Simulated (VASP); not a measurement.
# Rb3LuO3 (C2/m) in VASP: single point with PBEsol

Aim: the single point of Rb3LuO3 with PBEsol.

Program: VASP 6.6.1. These are calculated values, not measurements. Logs are shortened: lines on timing, memory, paths and dates and some standing lists are left out, and cuts for length are marked.

### 1 The cell of the first run

The structure is monoclinic, space group C2/m (No. 12). The conventional cell has a = 7.537 Å, b = 12.081 Å, c = 7.101 Å, α = 90.00°, β = 99.76°, γ = 90.00°. Within 3.7 Å of Rb (site symmetry 2) lie 6 O at 2.76 to 3.48 Å and 4 Rb at 3.62 to 3.69 Å. Rb (site symmetry 2) has 8 O at 2.86 to 4.17 Å and 4 Lu at 3.51 to 4.03 Å and 6 Rb at 3.62 to 3.88 Å within 4.2 Å. Rb (site symmetry m) has 5 O at 2.63 to 3.10 Å and 3 Rb at 3.12 to 3.69 Å and 2 Lu at 3.54 to 3.55 Å within 3.7 Å. Lu (site symmetry m) has 4 O at 2.05 to 2.13 Å within 2.7 Å. O (site symmetry 1) has 1 Lu at 2.05 Å and 6 Rb at 2.76 to 3.15 Å within 3.2 Å. Within 2.9 Å of O (site symmetry m) lie 2 Lu at 2.11 to 2.13 Å and 1 Rb at 2.63 Å and 1 O at 2.90 Å.

### 2 Single point, PBEsol

INCAR

```
SYSTEM = Rb3LuO3
PREC = Accurate ; ENCUT = 520
EDIFF = 1E-6 ; ISMEAR = -1
SIGMA = 0.01 ; LREAL = Auto
LASPH = .True. ; NELM = 80
ALGO = Normal ; ISIF = 2
LWAVE = .False. ; LCHARG = .True.
GGA = PS ; LELF = .True.
LVHAR = .True. ; NBANDS = 160
```

KPOINTS

```
Automatic mesh
0
Gamma
  1 1 1
  0.25 0.25 0.25
```

POSCAR

```
Rb3LuO3
1.0
    7.5371071267      0.0000000000      0.0050588668
    0.0000000000     12.0810280843      0.0000000000
   -1.2083151574      0.0000000000      6.9979479594
Rb Lu O
12 4 12
Direct
    0.0000000000      0.7950723139      0.5000000000
    0.5000000000      0.2950723139      0.5000000000
    0.0000000000      0.7387678917      0.0000000000
    0.5000000000      0.2387678917      0.0000000000
    0.1381772876      0.5000000000      0.3597591839
    0.6381772876      0.0000000000      0.3597591839
    0.3618227124      0.0000000000      0.6402408161
    0.8618227124      0.5000000000      0.6402408161
    0.0000000000      0.2612321083      0.0000000000
    0.5000000000      0.7612321083      0.0000000000
    0.0000000000      0.2049276861      0.5000000000
    0.5000000000      0.7049276861      0.5000000000
    0.3241476078      0.5000000000      0.8520246138
    0.8241476078      0.0000000000      0.8520246138
    0.1758523922      0.0000000000      0.1479753862
    0.6758523922      0.5000000000      0.1479753862
    0.1949612539      0.6387912346      0.7316255249
    0.6949612539      0.1387912346      0.7316255249
    0.3973945131      0.5000000000      0.1550866525
    0.8973945131      0.0000000000      0.1550866525
    0.3050387461      0.1387912346      0.2683744751
    0.8050387461      0.6387912346      0.2683744751
    0.1949612539      0.3612087654      0.7316255249
    0.6949612539      0.8612087654      0.7316255249
    0.1026054869      0.0000000000      0.8449133475
    0.6026054869      0.5000000000      0.8449133475
    0.3050387461      0.8612087654      0.2683744751
    0.8050387461      0.3612087654      0.2683744751
```

Potentials or basis: VASP PAW PBE potentials, release 64 (Rb_sv, Lu, O).

Command:

```console
$ cat potpaw_PBE.64/Rb_sv/POTCAR potpaw_PBE.64/Lu/POTCAR potpaw_PBE.64/O/POTCAR > POTCAR
$ mpirun -np 1 vasp_std > vasp.out
```

OUTCAR:

```text
SYSTEM = Rb3LuO3
   PREC = Accurate
   ENCUT = 520
   EDIFF = 1E-6
   ISMEAR = -1
   LREAL = Auto
   LASPH = .True.
   NELM = 80
   ISIF = 2
   GGA = PS

 ion  position               nearest neighbor table
   1  0.000  0.795  0.500-  17 2.76  22 2.76  24 3.15  27 3.15  25 3.48  20 3.48   3 3.62   3 3.62
                             7 3.69   6 3.69   8 3.89   5 3.89  15 3.91  14 3.91  12 3.92  12 3.92
   2  0.500  0.295  0.500-  18 2.76  21 2.76  23 3.15  28 3.15  26 3.48  19 3.48   4 3.62   4 3.62
                             8 3.69   5 3.69   6 3.89   7 3.89  16 3.91  13 3.91  11 3.92  11 3.92
   3  0.000  0.739  0.000-  17 2.86  22 2.86  24 3.10  27 3.10  25 3.47  20 3.47  14 3.51  15 3.51
                             1 3.62   1 3.62  10 3.78  10 3.78   8 3.88   5 3.88  13 4.03  16 4.03
   4  0.500  0.239  0.000-  18 2.86  21 2.86  23 3.10  28 3.10  26 3.47  19 3.47  13 3.51  16 3.51
                             2 3.62   2 3.62   9 3.78   9 3.78   7 3.88   6 3.88  15 4.03  14 4.03
   5  0.138  0.500  0.360-  19 2.63  22 3.00  28 3.00  23 3.10  17 3.10   8 3.12  13 3.54  16 3.55
                            12 3.69   2 3.69   3 3.88   9 3.88   1 3.89  11 3.89  13 4.08  16 4.56
   6  0.638  0.000  0.360-  20 2.63  21 3.00  27 3.00  24 3.10  18 3.10   7 3.12  14 3.54  15 3.55
                            11 3.69   1 3.69   4 3.88  10 3.88  12 3.89   2 3.89  14 4.08  15 4.56
   7  0.362  0.000  0.640-  25 2.63  24 3.00  18 3.00  21 3.10  27 3.10   6 3.12  15 3.54  14 3.55
                            11 3.69   1 3.69   4 3.88  10 3.88  12 3.89   2 3.89  15 4.08  14 4.56
   8  0.862  0.500  0.640-  26 2.63  23 3.00  17 3.00  22 3.10  28 3.10   5 3.12  16 3.54  13 3.55
                            12 3.69   2 3.69   3 3.88   9 3.88   1 3.89  11 3.89  16 4.08  13 4.56
   9  0.000  0.261  0.000-  23 2.86  28 2.86  18 3.10  21 3.10  25 3.47  20 3.47  14 3.51  15 3.51
[... 13 lines left out ...]
  16  0.676  0.500  0.148-  22 2.05  28 2.05  19 2.11  26 2.13  13 3.09  10 3.51   4 3.51   8 3.54
                             5 3.55  12 3.91   2 3.91   9 4.03   3 4.03   8 4.08   5 4.56   1 4.78
  17  0.195  0.639  0.732-  13 2.05   1 2.76   3 2.86   8 3.00   5 3.10  10 3.10  12 3.15
  18  0.695  0.139  0.732-  14 2.05   2 2.76   4 2.86   7 3.00   6 3.10   9 3.10  11 3.15
  19  0.397  0.500  0.155-  16 2.11  13 2.13   5 2.63   4 3.47  10 3.47   2 3.48  12 3.48
  20  0.897  0.000  0.155-  15 2.11  14 2.13   6 2.63   3 3.47   9 3.47   1 3.48  11 3.48
  21  0.305  0.139  0.268-  15 2.05   2 2.76   4 2.86   6 3.00   7 3.10   9 3.10  11 3.15
  22  0.805  0.639  0.268-  16 2.05   1 2.76   3 2.86   5 3.00   8 3.10  10 3.10  12 3.15
  23  0.195  0.361  0.732-  13 2.05  11 2.76   9 2.86   8 3.00   5 3.10   4 3.10   2 3.15
  24  0.695  0.861  0.732-  14 2.05  12 2.76  10 2.86   7 3.00   6 3.10   3 3.10   1 3.15
  25  0.103  0.000  0.845-  14 2.11  15 2.13   7 2.63   3 3.47   9 3.47   1 3.48  11 3.48
  26  0.603  0.500  0.845-  13 2.11  16 2.13   8 2.63   4 3.47  10 3.47   2 3.48  12 3.48
  27  0.305  0.861  0.268-  15 2.05  12 2.76  10 2.86   6 3.00   7 3.10   3 3.10   1 3.15
  28  0.805  0.361  0.268-  16 2.05  11 2.76   9 2.86   5 3.00   8 3.10   4 3.10   2 3.15

  LATTYP: Found a simple monoclinic cell.
 ALAT       =     7.1014999234
 B/A-ratio  =     1.7011938625
 C/A-ratio  =     1.0613404078
 COS(beta)  =    -0.1694878425

  Lattice vectors:

 A1 = (  -1.2083151574,   0.0000000000,   6.9979479594)
 A2 = (   0.0000000000, -12.0810280843,   0.0000000000)
 A3 = (   7.5371071267,   0.0000000000,   0.0050588668)

Analysis of symmetry for initial positions (statically):
=====================================================================
 Subroutine PRICEL returns following result:

  LATTYP: Found a base centered monoclinic cell.
 ALAT       =     7.5371088244
 B/A-ratio  =     1.6028729803
 C/A-ratio  =     0.9422047749
 COS(beta)  =    -0.1694878425

  Lattice vectors:

 A1 = (   3.7685535634,  -6.0405140422,   0.0025294334)
 A2 = (   3.7685535634,   6.0405140421,   0.0025294334)
 A3 = (  -1.2083151574,   0.0000000000,   6.9979479594)

   2 primitive cells build up your supercell.

 Routine SETGRP: Setting up the symmetry group for a
 simple monoclinic supercell.

 Subroutine GETGRP returns: Found  4 space group operations
 (whereof  4 operations were pure point group operations)
 out of a pool of  4 trial point group operations.

The static configuration has the point symmetry C_2h.

Analysis of symmetry for dynamics (positions and initial velocities):
=====================================================================
 Subroutine PRICEL returns following result:

  LATTYP: Found a base centered monoclinic cell.
 ALAT       =     7.5371088244
 B/A-ratio  =     1.6028729803
 C/A-ratio  =     0.9422047749
 COS(beta)  =    -0.1694878425

  Lattice vectors:

 A1 = (   3.7685535634,  -6.0405140422,   0.0025294334)
 A2 = (   3.7685535634,   6.0405140421,   0.0025294334)
 A3 = (  -1.2083151574,   0.0000000000,   6.9979479594)

[... 65 lines left out ...]

Automatic generation of k-mesh.
 Grid dimensions read from file:
 generate k-points for:    1    1    1

 Generating k-lattice:

  Cartesian coordinates                     Fractional coordinates (reciprocal lattice)
     0.132661524  0.000000000  0.022906276     1.000000000  0.000000000 -0.000000000
     0.000000000  0.082774412  0.000000000     0.000000000  1.000000000  0.000000000
    -0.000095902  0.000000000  0.142882474    -0.000000000  0.000000000  1.000000000

  Length of vectors
     0.134624580  0.082774412  0.142882507

  Shift w.r.t. Gamma in fractional coordinates (k-lattice)
     0.250000000  0.250000000  0.250000000

 Subroutine IBZKPT returns following result:
 ===========================================

 Found      1 irreducible k-points:

 Following reciprocal coordinates:
            Coordinates               Weight
  0.250000  0.250000  0.250000      4.000000
   k-points           NKPTS =      1   k-points in BZ     NKDIM =      1   number of bands    NBANDS=    160
   number of dos      NEDOS =    301   number of ions     NIONS =     28
   total plane-waves  NPLWV = 272160
   dimension x,y,z NGX =    56 NGY =   90 NGZ =   54
   dimension x,y,z NGXF=   112 NGYF=  180 NGZF=  108
   ions per type =              12   4  12
   NGX,Y,Z   is equivalent  to a cutoff of  12.35, 12.38, 12.64 a.u.
   NGXF,Y,Z  is equivalent  to a cutoff of  24.70, 24.77, 25.28 a.u.
 SYSTEM =  Rb3LuO3
   PREC   = accura    normal or accurate (medium, high low for compatibility)
   ISTART =      0    job   : 0-new  1-cont  2-samecut
   ICHARG =      2    charge: 1-file 2-atom 10-const
   ISPIN  =      1    spin polarized calculation?
   LNONCOLLINEAR =      F non collinear calculations
   LSORBIT =      F    spin-orbit coupling
   LASPH  =      T    aspherical Exc in radial PAW
   ENCUT  =  520.0 eV  38.22 Ry    6.18 a.u.  14.01 22.46 13.20*2*pi/ulx,y,z
   NELM   =     80;   NELMIN=  2; NELMDL= -5     # of ELM steps
   EDIFF  = 0.1E-05   stopping-criterion for ELM
   LREAL  =      T    real-space projection
   EDIFFG = 0.1E-04   stopping-criterion for IOM
   NSW    =      0    number of steps for IOM
   IBRION =     -1    ionic relax: 0-MD 1-quasi-New 2-CG
   NFREE  =      0    steps in history (QN), initial steepest desc. (CG)
   ISIF   =      2    stress and relaxation
   ISYM   =      2    0-nonsym 1-usesym 2-fastsym
   POTIM  = 0.5000    time-step for ionic-motion
   TEBEG  =    0.0;   TEEND  =   0.0 temperature during run
   PSTRESS=    0.0 pullay stress
   NELECT =     280.0000    total number of electrons
   NUPDOWN=      -1.0000    fix difference up-down
   EMIN   =  10.00;   EMAX   =-10.00  energy-range for DOS
   EFERMI =   0.00;   METHOD = LEGACY
   ISMEAR =    -1;   SIGMA  =   0.01  broadening in eV -4-tet -1-fermi 0-gaus
   EFERMI_NEDOS =   21; number of points for ismear=-14 and -15
   IALGO  =     38    algorithm
   IMIX   =      4    mixing-type and parameters
     AMIX     =   0.40;   BMIX     =  1.00
     AMIX_MAG =   1.60;   BMIX_MAG =  1.00
  volume/ion in A,a.u.               =      22.76       153.59
  Fermi-wavevector in a.u.,A,eV,Ry     =   1.244565  2.351887 21.074641  1.548942
  Thomas-Fermi vector in A             =   2.378826
   LORBIT       =      0    0 simple, 1 ext, 2 COOP (PROOUT), +10 PAW based schemes
   GGA     = PS    functional components
   LHFCALC =     F    Hartree Fock is set to
   AEXX    =    0.0000 exact exchange contribution
   IVDW    =     0    specifies the selected vdW correction
   LEPSILON=     F    determine dielectric tensor
   LRPA    =     F    only Hartree local field effects (RPA)
 non-spin polarized calculation
  energy-cutoff  :      520.00
  volume of cell :      637.28
 maximum number of plane-waves:     17145
 NGX is ok and might be reduce to    56
   NGX = 29   NGY = 45   NGZ = 27

 number of electron     279.9999999 magnetization

 Free energy of the ion-electron system (eV)
  ---------------------------------------------------
  ext. energy  EPLUGINS =         0.00000000
  ---------------------------------------------------
  free energy    TOTEN  =      -149.31518251 eV

  energy without entropy =     -149.31518251  energy(sigma->0) =     -149.31518251

 E-fermi :   0.3280     XC(G=0):  -8.9600

 val. band max:       -0.0262490259   @ k =   0.2500   0.2500   0.2500
 cond. band min:       3.1219323964   @ k =   0.2500   0.2500   0.2500
 fundamental gap:      3.1481814223
 Fermi energy:         0.3279554618

 k-point     1 :       0.2500    0.2500    0.2500
  band No.  band energies     occupation
      1     -52.7064      2.00000
      2     -52.7064      2.00000
      3     -52.6808      2.00000
      4     -52.6808      2.00000
      5     -25.7606      2.00000
      6     -25.7530      2.00000
[... 144 lines left out ...]
    151       5.1568      0.00000
    152       5.4208      0.00000
 [bands above 152 left out]

------------------------ aborting loop because EDIFF is reached ----------------------------------------

  FORCE on cell =-STRESS in cart. coord.  units (eV):
  Direction    XX          YY          ZZ          XY          YZ          ZX
  --------------------------------------------------------------------------------------
  -------------------------------------------------------------------------------------
  Total        1.2610605      1.0417219      1.1509026      0.0000000      0.0000000     -0.1035475
  in kB        3.1704206      2.6189835      2.8934737      0.0000000      0.0000000     -0.2603277
  external PRESSURE =       2.8942926 kB  Pullay stress =       0.0000000 kB

 VOLUME and BASIS-vectors are now :
 -----------------------------------------------------------------------------
  energy-cutoff  :      520.00
  volume of cell :      637.28
      direct lattice vectors                 reciprocal lattice vectors
     7.537107127  0.000000000  0.005058867     0.132661524  0.000000000  0.022906276
     0.000000000 12.081028084  0.000000000     0.000000000  0.082774412  0.000000000
    -1.208315157  0.000000000  6.997947959    -0.000095902  0.000000000  0.142882474

 POSITION                                       TOTAL-FORCE (eV/Angst)
 -----------------------------------------------------------------------------------
     -0.60416      9.60529      3.49897         0.000000      0.002643     -0.000000
      3.16440      3.56478      3.50150         0.000000      0.002643     -0.000000
      0.00000      8.92508      0.00000         0.000000      0.002575     -0.000000
      3.76855      2.88456      0.00253         0.000000      0.002575     -0.000000
      0.60675      6.04051      2.51828        -0.003852     -0.000000     -0.011444
      4.37531      0.00000      2.52080        -0.003852     -0.000000     -0.011444
[... 20 lines left out ...]
      1.97483     10.40429      1.87961         0.034219     -0.085171      0.042656
      5.74338      4.36377      1.88214         0.034219     -0.085171      0.042656
 -----------------------------------------------------------------------------------
    total drift:                                0.000000     -0.000000     -0.000000

  FREE ENERGIE OF THE ION-ELECTRON SYSTEM (eV)
  ---------------------------------------------------
  free  energy   TOTEN  =      -149.3151825095 eV

  energy  without entropy=     -149.3151825095  energy(sigma->0) =     -149.31518251
```

Wall time 4.6 min (1 thread of Intel Xeon Platinum 8488C (Sapphire Rapids), shared host); peak memory 0.62 GiB.

Results:

```
Free energy            : -149.3152 eV
Pressure               : 0.3 GPa
Largest force          : 0.125 eV/Å
Band gap on the k mesh : 3.15 eV
```

Forces on the atoms (eV/Å):
```
Rb   0.000  0.003  0.000
Rb   0.000  0.003  0.000
Rb   0.000  0.003  0.000
Rb   0.000  0.003  0.000
Rb  -0.004  0.000 -0.011
Rb  -0.004  0.000 -0.011
Rb   0.004  0.000  0.011
Rb   0.004  0.000  0.011
Rb   0.000 -0.003  0.000
Rb   0.000 -0.003  0.000
Rb   0.000 -0.003  0.000
Rb   0.000 -0.003  0.000
Lu   0.017  0.000  0.015
Lu   0.017  0.000  0.015
Lu  -0.017  0.000 -0.015
Lu  -0.017  0.000 -0.015
O   -0.034  0.085 -0.043
O   -0.034  0.085 -0.043
O   -0.077  0.000  0.099
O   -0.077  0.000  0.099
O    0.034  0.085  0.043
O    0.034  0.085  0.043
O   -0.034 -0.085 -0.043
O   -0.034 -0.085 -0.043
O    0.077  0.000 -0.099
O    0.077  0.000 -0.099
O    0.034 -0.085  0.043
O    0.034 -0.085  0.043
```

Caveat: the k points lie up to 0.90 Å⁻¹ apart, far too coarse for converged energies, pressures or gaps; the PAW data sets were made with another functional, which shifts forces and pressure a little; spin-orbit coupling is left out, which moves the levels of the heavy elements.
